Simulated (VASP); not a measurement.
# YHg2 (P6/mmm) in VASP: a series of runs, part 2 of 2

VASP 6.6.1.

**3. Electric field gradients, PBEsol (zz strain of +2 %)**

INCAR

```
SYSTEM = YHg2
PREC = Accurate
ENCUT = 400
EDIFF = 1E-8
ISMEAR = -1
SIGMA = 0.03
LREAL = .False.
LASPH = .True.
NELM = 120
ALGO = Normal
ISIF = 2
LWAVE = .False.
LCHARG = .False.
GGA = PS
LEFG = .True.
NBANDS = 24
GGA_COMPAT = .False.
```

KPOINTS

```
regular mesh
0
Gamma
  10 10 12
  0 0 0
```

POSCAR

```
YHg2
1.0
    4.7710012118      0.0000000000      0.0000000000
   -2.3855006059      4.1318082509      0.0000000000
    0.0000000000      0.0000000000      3.6067200000
Y Hg
1 2
Direct
    0.0000000000      0.0000000000      0.0000000000
    0.3333333333      0.6666666667      0.5000000000
    0.6666666667      0.3333333333      0.5000000000
```

Potentials or basis: VASP PAW PBE potentials, release 64 (Y_sv, Hg).

Launch:

```
> cat potpaw_PBE.64/Y_sv/POTCAR potpaw_PBE.64/Hg/POTCAR > POTCAR
> mpirun -np 1 vasp_std > vasp.out
```

OUTCAR:

```text
SYSTEM = YHg2
   PREC = Accurate
   ENCUT = 400
   EDIFF = 1E-8
   ISMEAR = -1
   LREAL = .False.
   LASPH = .True.
   NELM = 120
   ISIF = 2
   GGA = PS

 ion  position               nearest neighbor table
   1  0.000  0.000  0.000-   2 3.29   3 3.29   2 3.29   3 3.29   2 3.29   2 3.29   3 3.29   3 3.29
                             3 3.29   3 3.29   2 3.29   2 3.29
   2  0.333  0.667  0.500-   3 2.75   3 2.75   3 2.75   1 3.29   1 3.29   1 3.29   1 3.29   1 3.29
                             1 3.29
   3  0.667  0.333  0.500-   2 2.75   2 2.75   2 2.75   1 3.29   1 3.29   1 3.29   1 3.29   1 3.29
                             1 3.29

  LATTYP: Found a hexagonal cell.
 ALAT       =     4.7710012118
 C/A-ratio  =     0.7559671104

  Lattice vectors:

 A1 = (   4.7710012118,   0.0000000000,   0.0000000000)
 A2 = (  -2.3855006059,   4.1318082509,   0.0000000000)
 A3 = (   0.0000000000,   0.0000000000,   3.6067200000)

Analysis of symmetry for initial positions (statically):
=====================================================================
 Subroutine PRICEL returns:
 Original cell was already a primitive cell.

 Routine SETGRP: Setting up the symmetry group for a
 hexagonal supercell.

 Subroutine GETGRP returns: Found 24 space group operations
 (whereof 24 operations were pure point group operations)
 out of a pool of 24 trial point group operations.

The static configuration has the point symmetry D_6h.

Analysis of symmetry for dynamics (positions and initial velocities):
=====================================================================
 Subroutine PRICEL returns:
 Original cell was already a primitive cell.

 Routine SETGRP: Setting up the symmetry group for a
[... 164 lines left out ...]
  band No.  band energies     occupation
      1     -39.4199      2.00000
      2     -19.4103      2.00000
      3     -19.4103      2.00000
      4     -19.2767      2.00000
      5      -5.4155      2.00000
      6      -4.1759      2.00000
[... 637 lines left out ...]
     23       8.8865      0.00000
     24      11.2887      0.00000

 [... further k-points ...]
[... 5 lines left out ...]
  --------------------------------------------------------------------------------------
  -------------------------------------------------------------------------------------
  Total        0.4783123      0.4783123     -1.4243075      0.0000000      0.0000000      0.0000000
  in kB       10.7785427     10.7785427    -32.0960967      0.0000000      0.0000000      0.0000000
  external PRESSURE =      -3.5130038 kB  Pullay stress =       0.0000000 kB

 VOLUME and BASIS-vectors are now :
 -----------------------------------------------------------------------------
  energy-cutoff  :      400.00
  volume of cell :       71.10
      direct lattice vectors                 reciprocal lattice vectors
     4.771001212  0.000000000  0.000000000     0.209599611  0.121012392  0.000000000
    -2.385500606  4.131808251  0.000000000     0.000000000  0.242024784  0.000000000
     0.000000000  0.000000000  3.606720000     0.000000000  0.000000000  0.277260225

 POSITION                                       TOTAL-FORCE (eV/Angst)
 -----------------------------------------------------------------------------------
      0.00000      0.00000      0.00000         0.000000      0.000000      0.000000
     -0.00000      2.75454      1.80336         0.000000      0.000000      0.000000
      2.38550      1.37727      1.80336        -0.000000      0.000000      0.000000
 -----------------------------------------------------------------------------------
    total drift:                               -0.000000      0.000000      0.000000

  FREE ENERGIE OF THE ION-ELECTRON SYSTEM (eV)
  ---------------------------------------------------
  free  energy   TOTEN  =        -9.5272586729 eV

  energy  without entropy=       -9.5209471928  energy(sigma->0) =       -9.52410293

 Electric field gradients (V/A^2)
---------------------------------------------------------------------
 ion       V_xx      V_yy      V_zz      V_xy      V_xz      V_yz
---------------------------------------------------------------------
   1       7.189     7.189   -14.378     0.000    -0.000     0.000
   2    -179.136  -179.135   358.272     0.001     0.000    -0.000
   3    -179.136  -179.135   358.272     0.001     0.000    -0.000
---------------------------------------------------------------------

 Electric field gradients after diagonalization (V/A^2)
 (convention: |V_zz| > |V_xx| > |V_yy|)
----------------------------------------------------------------------
 ion       V_xx      V_yy      V_zz     asymmetry (V_yy - V_xx)/ V_zz
----------------------------------------------------------------------
   1       7.189     7.189   -14.378       0.000
   2    -179.136  -179.135   358.272       0.000
   3    -179.136  -179.135   358.272       0.000
----------------------------------------------------------------------

           NMR quadrupolar parameters

 Cq : quadrupolar parameter    Cq=e*Q*V_zz/h
 eta: asymmetry parameters     (V_yy - V_xx)/ V_zz
 Q  : nuclear electric quadrupole moment in mb (millibarn)
----------------------------------------------------------------------
 ion       Cq(MHz)       eta       Q (mb)
----------------------------------------------------------------------
   1      -0.035       0.000       1.000
   2       0.866       0.000       1.000
   3       0.866       0.000       1.000
----------------------------------------------------------------------
```

OSZICAR:

```text
N       E                     dE             d eps       ncg     rms          rms(c)
DAV:   1     0.209206872413E+03    0.20921E+03   -0.15335E+04  4704   0.116E+03
DAV:   2    -0.295643140499E+01   -0.21216E+03   -0.20411E+03  5296   0.328E+02
DAV:   3    -0.101198119111E+02   -0.71634E+01   -0.71210E+01  6592   0.572E+01
DAV:   4    -0.102407636985E+02   -0.12095E+00   -0.12091E+00  5656   0.597E+00
DAV:   5    -0.102431828596E+02   -0.24192E-02   -0.24190E-02  6216   0.683E-01    0.271E+01
DAV:   6    -0.964187615773E+01    0.60131E+00   -0.12188E+00  5328   0.977E+00    0.167E+01
DAV:   7    -0.953444116296E+01    0.10743E+00   -0.59979E-01  5720   0.464E+00    0.392E+00
DAV:   8    -0.952884794044E+01    0.55932E-02   -0.43899E-02  5632   0.148E+00    0.525E-01
DAV:   9    -0.952724806839E+01    0.15999E-02   -0.74178E-03  5408   0.543E-01    0.160E-01
DAV:  10    -0.952725459753E+01   -0.65291E-05   -0.57260E-04  6128   0.117E-01    0.311E-02
DAV:  11    -0.952725726690E+01   -0.26694E-05   -0.15823E-05  5328   0.242E-02    0.141E-02
DAV:  12    -0.952725846731E+01   -0.12004E-05   -0.15637E-06  6072   0.886E-03    0.437E-03
DAV:  13    -0.952725874845E+01   -0.28113E-06   -0.97463E-08  6144   0.200E-03    0.129E-03
DAV:  14    -0.952725868699E+01    0.61454E-07   -0.14933E-08  4512   0.891E-04    0.419E-04
DAV:  15    -0.952725866484E+01    0.22155E-07   -0.14269E-09  2664   0.246E-04    0.423E-04
DAV:  16    -0.952725867542E+01   -0.10587E-07   -0.29762E-10  2488   0.918E-05    0.544E-05
DAV:  17    -0.952725867294E+01    0.24820E-08   -0.68963E-11  2472   0.406E-05
   1 F= -.95272587E+01 E0= -.95241029E+01  d E =-.631148E-02
```

Run time: 2 min. Hardware: 1 thread of Intel Xeon 8481C, shared host; peak memory 0.26 GiB.

Results:

```yaml
Free_energy: -9.5273 eV
Pressure: -0.4 GPa
Band_gap_on_the_k_mesh: zero (an odd number of electrons rules out a gap without spin polarisation)
Largest_electric_field_gradient_by_atom: Y -14.4; Hg +358.3 V/Å²
```

Stress tensor (GPa, compression positive):
```
 1.08  0.00  0.00
 0.00  1.08  0.00
 0.00  0.00 -3.21
```

Levels at points of the mesh, in eV from the Fermi level:
```tsv
k point	band 15	band 16	band 17	band 18	band 19	band 20
(0.00, 0.00, 0.00)	-6.77	-0.74	-0.74	-0.02	0.81	3.10
(0.50, 0.00, 0.00)	-5.76	-5.31	-0.50	-0.29	1.77	1.94
(0.00, 0.00, 0.50)	-5.43	-3.59	1.15	1.15	2.22	2.22
(0.50, 0.00, 0.50)	-4.70	-3.32	-1.38	-0.85	-0.77	2.74
```

Electric field gradients, principal values (V/Å²):
| atom | least | middle | greatest (by size) |
| --- | --- | --- | --- |
| 1 Y | 7.189 | 7.189 | -14.378 |
| 2 Hg | -179.135 | -179.136 | 358.272 |
| 3 Hg | -179.135 | -179.136 | 358.272 |

Caveat: the cell differs from its parent crystal (zz strain of +2 %); without QUAD_EFG the Cq values of the log hold for a quadrupole moment of 1 mb, not for the nuclei; the PAW data sets were made with another functional, which shifts forces and pressure a little; spin-orbit coupling is left out, which moves the levels of the heavy elements.
